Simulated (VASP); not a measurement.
# ScF3 (Pm-3m) in VASP: notebook, part 2 of 2

VASP 6.6.1.

## Step 3: Relaxation of cell and atoms, PBEsol

This run uses another cell than the first one, of 16.31 Å³/atom, 1.010 times its volume.

File INCAR:

```
SYSTEM = ScF3
  PREC = Accurate
  ENCUT = 600
  EDIFF = 1E-7
  ISMEAR = 0
  SIGMA = 0.03
  LREAL = .FALSE.
  LASPH = .TRUE.
  NELM = 80
  ALGO = Normal
  ISIF = 3
  LWAVE = .FALSE.
  LCHARG = .FALSE.
  GGA = PS
  IBRION = 2
  NSW = 90
  EDIFFG = -0.005
```

File KPOINTS:

```
Automatic mesh
0
G
  8 8 8
  0 0 0
```

File POSCAR:

```
ScF3                                    
1.0
    4.0257088511     -0.0000000000      0.0000000000
    0.0000000000      4.0257088511     -0.0000000000
    0.0000000000      0.0000000000      4.0257088511
  Sc              F             
     1     3
Direct
     0.0000000000000000    0.0000000000000000    0.0000000000000000
     0.5000000000000000    0.0000000000000000    0.0000000000000000
     0.0000000000000000    0.5000000000000000    0.0000000000000000
     0.0000000000000000    0.0000000000000000    0.5000000000000000
```

Potentials or basis: VASP PAW PBE potentials, release 64 (Sc_sv, F).

Run with:

```bash
$ cat potpaw_PBE.64/Sc_sv/POTCAR potpaw_PBE.64/F/POTCAR > POTCAR
$ mpirun -np 1 vasp_std > vasp.out
```

OUTCAR:

```text
SYSTEM = ScF3
   PREC = Accurate
   ENCUT = 600
   EDIFF = 1E-7
   ISMEAR = 0
   LREAL = .FALSE.
   LASPH = .TRUE.
   NELM = 80
   ISIF = 3
   GGA = PS
   IBRION = 2
   NSW = 90
   EDIFFG = -0.005

 ion  position               nearest neighbor table
   1  0.000  0.000  0.000-   2 2.01   3 2.01   4 2.01   4 2.01   3 2.01   2 2.01
   2  0.500  0.000  0.000-   1 2.01   1 2.01
   3  0.000  0.500  0.000-   1 2.01   1 2.01
   4  0.000  0.000  0.500-   1 2.01   1 2.01

  LATTYP: Found a simple cubic cell.
 ALAT       =     4.0257088511

  Lattice vectors:

 A1 = (   4.0257088511,   0.0000000000,   0.0000000000)
 A2 = (   0.0000000000,   4.0257088511,   0.0000000000)
 A3 = (   0.0000000000,   0.0000000000,   4.0257088511)

Analysis of symmetry for initial positions (statically):
=====================================================================
 Subroutine PRICEL returns:
 Original cell was already a primitive cell.

 Routine SETGRP: Setting up the symmetry group for a
 simple cubic supercell.

 Subroutine GETGRP returns: Found 48 space group operations
 (whereof 48 operations were pure point group operations)
 out of a pool of 48 trial point group operations.

The static configuration has the point symmetry O_h .

Analysis of symmetry for dynamics (positions and initial velocities):
=====================================================================
 Subroutine PRICEL returns:
 Original cell was already a primitive cell.

 Routine SETGRP: Setting up the symmetry group for a
 simple cubic supercell.

 Subroutine GETGRP returns: Found 48 space group operations
 (whereof 48 operations were pure point group operations)
 out of a pool of 48 trial point group operations.

The dynamic configuration has the point symmetry O_h .

 Subroutine INISYM returns: Found 48 space group operations
 (whereof 48 operations are pure point group operations),
 and found     1 'primitive' translations

----------------------------------------------------------------------------------------

                                     Primitive cell

  volume of cell :      65.2420

  direct lattice vectors                    reciprocal lattice vectors
     4.025708851  0.000000000  0.000000000     0.248403458  0.000000000  0.000000000
     0.000000000  4.025708851  0.000000000     0.000000000  0.248403458  0.000000000
     0.000000000  0.000000000  4.025708851     0.000000000  0.000000000  0.248403458

  length of vectors
     4.025708851  4.025708851  4.025708851     0.248403458  0.248403458  0.248403458

  position of ions in fractional coordinates (direct lattice)
     0.000000000  0.000000000  0.000000000
     0.500000000  0.000000000  0.000000000
     0.000000000  0.500000000  0.000000000
     0.000000000  0.000000000  0.500000000

  ion indices of the primitive-cell ions
   primitive index   ion index
                 1           1
                 2           2
                 3           3
                 4           4

----------------------------------------------------------------------------------------

 KPOINTS: Automatic mesh

Automatic generation of k-mesh.
 Grid dimensions read from file:
 generate k-points for:    8    8    8

 Generating k-lattice:

  Cartesian coordinates                     Fractional coordinates (reciprocal lattice)
     0.031050432  0.000000000  0.000000000     0.125000000  0.000000000  0.000000000
     0.000000000  0.031050432  0.000000000     0.000000000  0.125000000  0.000000000
     0.000000000  0.000000000  0.031050432     0.000000000  0.000000000  0.125000000

  Length of vectors
     0.031050432  0.031050432  0.031050432

  Shift w.r.t. Gamma in fractional coordinates (k-lattice)
     0.000000000  0.000000000  0.000000000

 Subroutine IBZKPT returns following result:
 ===========================================

 Found     35 irreducible k-points:

 Following reciprocal coordinates:
            Coordinates               Weight
  0.000000  0.000000  0.000000      1.000000
  0.125000  0.000000  0.000000      6.000000
  0.250000  0.000000  0.000000      6.000000
  0.375000  0.000000  0.000000      6.000000
  0.500000  0.000000  0.000000      3.000000
  0.125000  0.125000  0.000000     12.000000
[... 16 lines left out ...]
  0.375000  0.375000  0.125000     24.000000
  0.500000  0.375000  0.125000     24.000000
 [... further k-points ...]
   k-points           NKPTS =     35   k-points in BZ     NKDIM =     35   number of bands    NBANDS=     20
   number of dos      NEDOS =    301   number of ions     NIONS =      4
   total plane-waves  NPLWV =  32768
   dimension x,y,z NGX =    32 NGY =   32 NGZ =   32
   dimension x,y,z NGXF=    64 NGYF=   64 NGZF=   64
   ions per type =               1   3
   NGX,Y,Z   is equivalent  to a cutoff of  13.21, 13.21, 13.21 a.u.
   NGXF,Y,Z  is equivalent  to a cutoff of  26.43, 26.43, 26.43 a.u.
 SYSTEM =  ScF3
   PREC   = accura    normal or accurate (medium, high low for compatibility)
   ISTART =      0    job   : 0-new  1-cont  2-samecut
   ICHARG =      2    charge: 1-file 2-atom 10-const
   ISPIN  =      1    spin polarized calculation?
   LNONCOLLINEAR =      F non collinear calculations
   LSORBIT =      F    spin-orbit coupling
   LASPH  =      T    aspherical Exc in radial PAW
   ENCUT  =  600.0 eV  44.10 Ry    6.64 a.u.   8.04  8.04  8.04*2*pi/ulx,y,z
   NELM   =     80;   NELMIN=  2; NELMDL= -5     # of ELM steps
   EDIFF  = 0.1E-06   stopping-criterion for ELM
   LREAL  =      F    real-space projection
   EDIFFG = -.5E-02   stopping-criterion for IOM
   NSW    =     90    number of steps for IOM
   IBRION =      2    ionic relax: 0-MD 1-quasi-New 2-CG
   NFREE  =      1    steps in history (QN), initial steepest desc. (CG)
   ISIF   =      3    stress and relaxation
   ISYM   =      2    0-nonsym 1-usesym 2-fastsym
   POTIM  = 0.5000    time-step for ionic-motion
   TEBEG  =    0.0;   TEEND  =   0.0 temperature during run
   PSTRESS=    0.0 pullay stress
   NELECT =      32.0000    total number of electrons
   NUPDOWN=      -1.0000    fix difference up-down
   EMIN   =  10.00;   EMAX   =-10.00  energy-range for DOS
   EFERMI =   0.00;   METHOD = LEGACY
   ISMEAR =     0;   SIGMA  =   0.03  broadening in eV -4-tet -1-fermi 0-gaus
   EFERMI_NEDOS =   21; number of points for ismear=-14 and -15
   IALGO  =     38    algorithm
   IMIX   =      4    mixing-type and parameters
     AMIX     =   0.40;   BMIX     =  1.00
     AMIX_MAG =   1.60;   BMIX_MAG =  1.00
  volume/ion in A,a.u.               =      16.31       110.07
  Fermi-wavevector in a.u.,A,eV,Ry     =   1.291068  2.439765 22.678962  1.666857
  Thomas-Fermi vector in A             =   2.422861
   LORBIT       =      0    0 simple, 1 ext, 2 COOP (PROOUT), +10 PAW based schemes
   GGA     = PS    functional components
   LHFCALC =     F    Hartree Fock is set to
   AEXX    =    0.0000 exact exchange contribution
   IVDW    =     0    specifies the selected vdW correction
   LEPSILON=     F    determine dielectric tensor
   LRPA    =     F    only Hartree local field effects (RPA)
 conjugate gradient relaxation of ions
 non-spin polarized calculation
 Gauss-broadening in eV      SIGMA  =   0.03
  energy-cutoff  :      600.00
  volume of cell :       65.24
 maximum number of plane-waves:      2224
   NGX = 17   NGY = 17   NGZ = 17

 number of electron      32.0000043 magnetization

 Free energy of the ion-electron system (eV)
  ---------------------------------------------------
  ext. energy  EPLUGINS =         0.00000000
  ---------------------------------------------------
  free energy    TOTEN  =       -28.31190326 eV

  energy without entropy =      -28.31190326  energy(sigma->0) =      -28.31190326

 E-fermi :  -3.3466     XC(G=0):  -8.2722

 val. band max:       -3.6205336356   @ k =   0.5000   0.5000   0.5000
 cond. band min:       2.5989594466   @ k =   0.0000   0.0000   0.0000
 fundamental gap:      6.2194930822
 Fermi energy:        -3.3465870155

 k-point     1 :       0.0000    0.0000    0.0000
  band No.  band energies     occupation
      1     -49.3948      2.00000
      2     -28.1624      2.00000
      3     -28.1624      2.00000
      4     -28.1624      2.00000
      5     -23.5524      2.00000
      6     -23.2828      2.00000
[... 541 lines left out ...]
     19       4.0495      0.00000
     20       5.2181      0.00000

 [... further k-points ...]

------------------------ aborting loop because EDIFF is reached ----------------------------------------

  FORCE on cell =-STRESS in cart. coord.  units (eV):
  Direction    XX          YY          ZZ          XY          YZ          ZX
  --------------------------------------------------------------------------------------
  -------------------------------------------------------------------------------------
  Total       -0.0051632     -0.0051632     -0.0051632     -0.0000000     -0.0000000      0.0000000
  in kB       -0.1267941     -0.1267941     -0.1267941     -0.0000000     -0.0000000      0.0000000
  external PRESSURE =      -0.1267941 kB  Pullay stress =       0.0000000 kB

 VOLUME and BASIS-vectors are now :
 -----------------------------------------------------------------------------
  energy-cutoff  :      600.00
  volume of cell :       65.24
      direct lattice vectors                 reciprocal lattice vectors
     4.025708851  0.000000000  0.000000000     0.248403458  0.000000000  0.000000000
     0.000000000  4.025708851  0.000000000     0.000000000  0.248403458  0.000000000
     0.000000000  0.000000000  4.025708851     0.000000000  0.000000000  0.248403458

 POSITION                                       TOTAL-FORCE (eV/Angst)
 -----------------------------------------------------------------------------------
      0.00000      0.00000      0.00000         0.000000      0.000000      0.000000
      2.01285      0.00000      0.00000         0.000000      0.000000      0.000000
      0.00000      2.01285      0.00000         0.000000      0.000000      0.000000
      0.00000      0.00000      2.01285         0.000000      0.000000      0.000000
 -----------------------------------------------------------------------------------
    total drift:                                0.000000      0.000000     -0.000000

  FREE ENERGIE OF THE ION-ELECTRON SYSTEM (eV)
  ---------------------------------------------------
  free  energy   TOTEN  =       -28.3119032554 eV

  energy  without entropy=      -28.3119032554  energy(sigma->0) =      -28.31190326

 reached required accuracy - stopping structural energy minimisation
```

It took 44 s on 1 thread of Intel Xeon Platinum 8488C (Sapphire Rapids), shared host; peak memory 0.2 GiB.

Results:

```
Free energy             : -28.3119 eV
Pressure after relaxing : 0.0 GPa
Band gap on the k mesh  : 6.22 eV, indirect (least direct gap 6.74 eV)
```

Final structure:
```
Sc F
1.0
     4.02571    0.00000    0.00000
     0.00000    4.02571    0.00000
     0.00000    0.00000    4.02571
Sc F
1 3
Cartesian
  0.0000 0.0000 0.0000
  2.0129 0.0000 0.0000
  0.0000 2.0129 0.0000
  0.0000 0.0000 2.0129
```

Levels at points of the mesh, in eV from the valence-band top:
| k point | band 14 | band 15 | band 16 | band 17 | band 18 | band 19 |
| --- | --- | --- | --- | --- | --- | --- |
| (0.00, 0.00, 0.00) | -0.52 | -0.52 | -0.52 | 6.22 | 6.22 | 6.22 |
| (0.50, 0.00, 0.00) | -0.69 | -0.53 | -0.53 | 6.26 | 7.10 | 7.10 |
| (0.50, 0.50, 0.00) | -0.93 | -0.93 | 0.00 | 7.14 | 7.14 | 7.77 |
| (0.50, 0.50, 0.50) | 0.00 | 0.00 | 0.00 | 7.81 | 7.81 | 7.81 |

Caveat: the relaxation stopped at its first step, so nothing moved; the PAW data sets were made with another functional, which shifts forces and pressure a little. A k mesh can miss the band edges.
